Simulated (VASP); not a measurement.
# PrInBr4 (Cmmm) in VASP: further runs, part 2 of 2

VASP 6.6.1. Earlier steps stand in the parts before.

### 4 Relaxation of cell and atoms, PBE

This run uses another cell than the first one, of 32.81 Å³/atom.

File INCAR:

```
PREC = Accurate ; ENCUT = 500
EDIFF = 1E-7 ; ISMEAR = 0
SIGMA = 0.15 ; LREAL = False
LASPH = True ; NELM = 200
ALGO = Normal ; ISIF = 3
LWAVE = False ; LCHARG = False
GGA = PE ; IBRION = 2
NSW = 36 ; EDIFFG = -0.08
GGA_COMPAT = False ; NELMIN = 4
LMAXMIX = 6
```

File KPOINTS:

```
regular mesh
0
Gamma
  2 2 3
```

File POSCAR:

```
PrInBr4
1.0
    3.1899344400     -5.9152194700      0.0000000000
    3.1899344400      5.9152194700      0.0000000000
    0.0000000000      0.0000000000      5.2157742500
Pr In Br
1 1 4
Direct
    0.5000000000      0.5000000000      0.0000000000
    0.0000000000      0.0000000000      0.5000000000
    0.1831588100      0.8168411900      0.0000000000
    0.8168411900      0.1831588100      0.0000000000
    0.0000000000      0.5000000000      0.5000000000
    0.5000000000      0.0000000000      0.5000000000
```

Run with:

```console
$ cat potpaw_PBE.64/Pr_3/POTCAR potpaw_PBE.64/In_d/POTCAR potpaw_PBE.64/Br/POTCAR > POTCAR
$ mpirun -np 1 vasp_std > vasp.out
```

Run time: 8.4 min. Hardware: 1 thread of Intel Xeon 6975P-C (Granite Rapids), shared host; peak memory 0.34 GiB.

Results (log left out):

```yaml
Free_energy: -18.7899 eV
Relaxed_volume: 39.21 Å³/atom
Relaxed_cell: a = 6.231 Å, b = 6.231 Å, c = 6.058 Å, α = 90.00°, β = 90.00°, γ = 90.02°
Space_group_after_relaxing_to_0.1_Å: Cmmm (No. 65)
Energy_gained_by_relaxing: 659.9 meV/atom
Ionic_steps: 18
Pressure_after_relaxing: 0.1 GPa
Largest_force_after_relaxing: 0.026 eV/Å
Band_gap_on_the_k_mesh: zero (bands 26 and 27 overlap by 0.12 eV)
```

Forces in eV/Å, atoms in the order of the input:
```
Pr   0.000  0.000  0.000
In   0.000  0.000  0.000
Br   0.000  0.026  0.000
Br   0.000 -0.026  0.000
Br   0.000  0.000  0.000
Br   0.000  0.000  0.000
```

Stress tensor (GPa, compression positive):
```
 0.13  0.00  0.00
 0.00  0.14  0.00
 0.00  0.00 -0.11
```

The path:
```
step  energy change (eV)  largest force (eV/Å)  pressure (GPa)  volume (Å³)
   1              0.0000                1.3771           -0.75       196.83
   2             -1.4499                1.0108           -0.53       191.39
   3             -2.7838                0.5644            5.23       175.61
   4             -2.8143                0.0956            3.15       179.15
   5             -2.8306                0.3003            4.08       177.52
   6             -3.3524                1.2649            1.65       201.04
   7             -3.3674                1.4496            1.49       205.57
   8             -3.6284                0.7188           -0.83       222.13
   9             -3.6353                0.6490           -1.17       225.71
  10             -3.8181                0.1401            0.35       225.75
  11             -3.8184                0.1936            0.44       225.75
  12             -3.8510                0.2441            0.19       230.06
  13             -3.8709                0.3258            0.04       235.80
  14             -3.8710                0.5349            0.07       246.81
  15             -3.8770                0.2009           -1.08       253.03
  16             -3.8916                0.1125           -0.59       250.18
  17             -3.9264                0.0908           -0.40       244.85
  18             -3.9595                0.0260            0.05       235.24
```

Final structure:
```
Pr In Br
1.0
     4.40542   -4.40713    0.00000
     4.40542    4.40713    0.00000
     0.00000    0.00000    6.05798
Pr In Br
1 1 4
Direct
  0.50000 0.50000 0.00000
  0.00000 0.00000 0.50000
  0.18987 0.81013 0.00000
  0.81013 0.18987 0.00000
  0.00000 0.50000 0.50000
  0.50000 0.00000 0.50000
```

Levels at points of the mesh, in eV from the Fermi level:
```
           k point  band 24  band 25  band 26  band 27  band 28  band 29
(0.00, 0.00, 0.00)    -2.32    -2.26    -1.90    -0.11     0.05     0.26
(0.50, 0.00, 0.00)    -2.25    -2.11    -0.84     0.16     0.32     0.62
(0.50, 0.50, 0.00)    -2.07    -1.75     0.01     0.29     0.59     0.92
```

Caveat: the k points lie up to 0.50 Å⁻¹ apart in the final cell; the electronic state changed during the relaxation; the volume moved by over 15 % at a fixed basis, so the end points are rough; spin-orbit coupling is left out, which moves the levels of the heavy elements; the 4f electrons are frozen in the core, so they carry no moment and show no levels; the run has no spin polarisation.

### 5 Relaxation of cell and atoms, PBE

This run uses another cell than the first one, of 33.17 Å³/atom.

File INCAR:

```
PREC = Accurate
ENCUT = 500
EDIFF = 1E-7
ISMEAR = 0
SIGMA = 0.15
LREAL = F
LASPH = T
NELM = 200
ALGO = Normal
ISIF = 3
LWAVE = F
LCHARG = F
GGA = PE
IBRION = 2
NSW = 36
EDIFFG = -0.08
GGA_COMPAT = F
NELMIN = 4
LMAXMIX = 6
```

KPOINTS is that of step 4.

File POSCAR:

```
PrInBr4
1.0
    4.7815864200     -4.8890917900      0.0000000000
    4.7815864200      4.8890917900      0.0000000000
    0.0000000000      0.0000000000      4.2563159300
Pr In Br
1 1 4
Direct
    0.0000000000      0.0000000000      0.0000000000
    0.5000000000      0.5000000000      0.5000000000
    0.2087829900      0.7912170100      0.5000000000
    0.7912170100      0.2087829900      0.5000000000
    0.3042570100      0.3042570100      0.0000000000
    0.6957429900      0.6957429900      0.0000000000
```

Run with:

```console
$ cat potpaw_PBE.64/Pr_3/POTCAR potpaw_PBE.64/In_d/POTCAR potpaw_PBE.64/Br/POTCAR > POTCAR
$ mpirun -np 1 vasp_std > vasp.out
```

Run time: 3 min. Hardware: 1 thread of Intel Xeon 6975P-C (Granite Rapids), shared host; peak memory 0.29 GiB.

The run converged. Its results:

```yaml
Free_energy: -22.6717 eV
Relaxed_volume: 42.26 Å³/atom
Relaxed_cell: a = 7.433 Å, b = 7.433 Å, c = 4.591 Å, α = 90.00°, β = 90.00°, γ = 91.40°
Space_group_after_relaxing_to_0.1_Å: Cmmm (No. 65)
Energy_gained_by_relaxing: 210.0 meV/atom
Ionic_steps: 8
Pressure_after_relaxing: 0.0 GPa
Largest_force_after_relaxing: 0.036 eV/Å
Band_gap_on_the_k_mesh: 2.41 eV
```

Forces in eV/Å, atoms in the order of the input:
```
Pr   0.000  0.000  0.000
In   0.000  0.000  0.000
Br   0.000  0.024  0.000
Br   0.000 -0.024  0.000
Br  -0.036  0.000  0.000
Br   0.036  0.000  0.000
```

Stress tensor (GPa, compression positive):
```
-0.14  0.00  0.00
 0.00  0.28  0.00
 0.00  0.00 -0.28
```

The path:
```csv
step,energy change (eV),largest force (eV/Å),pressure (GPa),volume (Å³)
1,0.0000,1.4063,5.45,199.01
2,-0.7894,1.0952,0.04,233.24
3,-0.8258,1.1252,-0.93,243.64
4,-1.0450,0.8115,-0.34,242.64
5,-1.1488,0.3909,0.70,241.36
6,-1.2496,0.0377,0.28,248.71
7,-1.2521,0.0485,0.24,250.16
8,-1.2602,0.0355,-0.05,253.56
```

Final structure:
```
Pr In Br
1.0
     5.19133   -5.31970    0.00000
     5.19133    5.31970    0.00000
     0.00000    0.00000    4.59078
Pr In Br
1 1 4
Cartesian
  0.0000 0.0000 4.5908
  5.1913 0.0000 2.2954
  5.1913 3.4010 2.2954
  5.1913 -3.4010 2.2954
  2.8804 0.0000 4.5908
  7.5023 0.0000 0.0000
```

Levels at points of the mesh, in eV from the valence-band top:
| k point | band 23 | band 24 | band 25 | band 26 | band 27 | band 28 | band 29 | band 30 |
| --- | --- | --- | --- | --- | --- | --- | --- | --- |
| (0.00, 0.00, 0.00) | -1.28 | -1.13 | -0.93 | -0.92 | 2.50 | 3.36 | 3.60 | 3.98 |
| (0.50, 0.00, 0.00) | -1.24 | -1.13 | -1.08 | 0.00 | 2.41 | 3.12 | 3.16 | 3.84 |
| (0.50, 0.50, 0.00) | -1.36 | -1.34 | -1.12 | -0.84 | 2.53 | 3.38 | 3.68 | 4.23 |

Caveat: the k points lie up to 0.46 Å⁻¹ apart in the final cell; the electronic state changed during the relaxation; the volume moved by over 15 % at a fixed basis, so the end points are rough; spin-orbit coupling is left out, which moves the levels of the heavy elements; an odd mesh through Γ misses points on the zone boundary, where band edges can lie; the 4f electrons are frozen in the core, so they carry no moment and show no levels; the relaxation stopped at a loose force limit of 0.08 eV/Å, so its end isn't a converged minimum. Spin polarisation is off, so any magnetic state and its effect on volume and gap are missing.

### 6 Summary

| task | cell | k mesh | gap on the mesh (eV) | pressure (GPa) | relaxed volume (Å³/atom) | largest force (eV/Å) |
| --- | --- | --- | --- | --- | --- | --- |
| single point | a = 5.726, b = 5.726, c = 9.014 Å, angles 90.0, 90.0, 90.4°, 6 atoms, atomic positions A | 3 × 3 × 2 | 2.01 | 0.0 | - | 0.04 |
| relaxation of cell and atoms | relaxed from a = 6.646, b = 6.646, c = 4.371 Å, angles 90.0, 90.0, 90.4°, 6 atoms, atomic positions B | 2 × 2 × 3 | 2.46 | 0.0 | 42.84 | 0.03 |
| relaxation of cell and atoms | relaxed from a = 6.721, b = 6.721, c = 5.216 Å, angles 90.0, 90.0, 123.3°, 6 atoms, atomic positions C | 2 × 2 × 3 | none | 0.1 | 39.21 | 0.03 |
| relaxation of cell and atoms | relaxed from a = 6.839, b = 6.839, c = 4.256 Å, angles 90.0, 90.0, 91.3°, 6 atoms, atomic positions D | 2 × 2 × 3 | 2.41 | 0.0 | 42.26 | 0.04 |

Alike in all rows: level PBE; potentials or basis VASP PAW PBE potentials, release 64 (Pr_3, In_d, Br), 4f in core; no spin polarisation; cutoff (eV) 500; smearing gaussian 0.15 eV.

Caveats: some runs use coarse meshes; spin-orbit coupling is left out, which moves the levels of the heavy elements; the 4f electrons are frozen in the core, so they carry no moment and show no levels; an odd mesh through Γ misses points on the zone boundary, where band edges can lie (at least some runs); the electronic state changed during the relaxation (at least some runs); the volume moved by over 15 % at a fixed basis, so the end points are rough (at least some runs); this functional lacks dispersion, which binds the layers, so the pressure and a relaxed spacing across them are unreliable (at least some runs); the run has no spin polarisation (at least some runs).

Absolute energies hang on the potentials; compare differences alone.
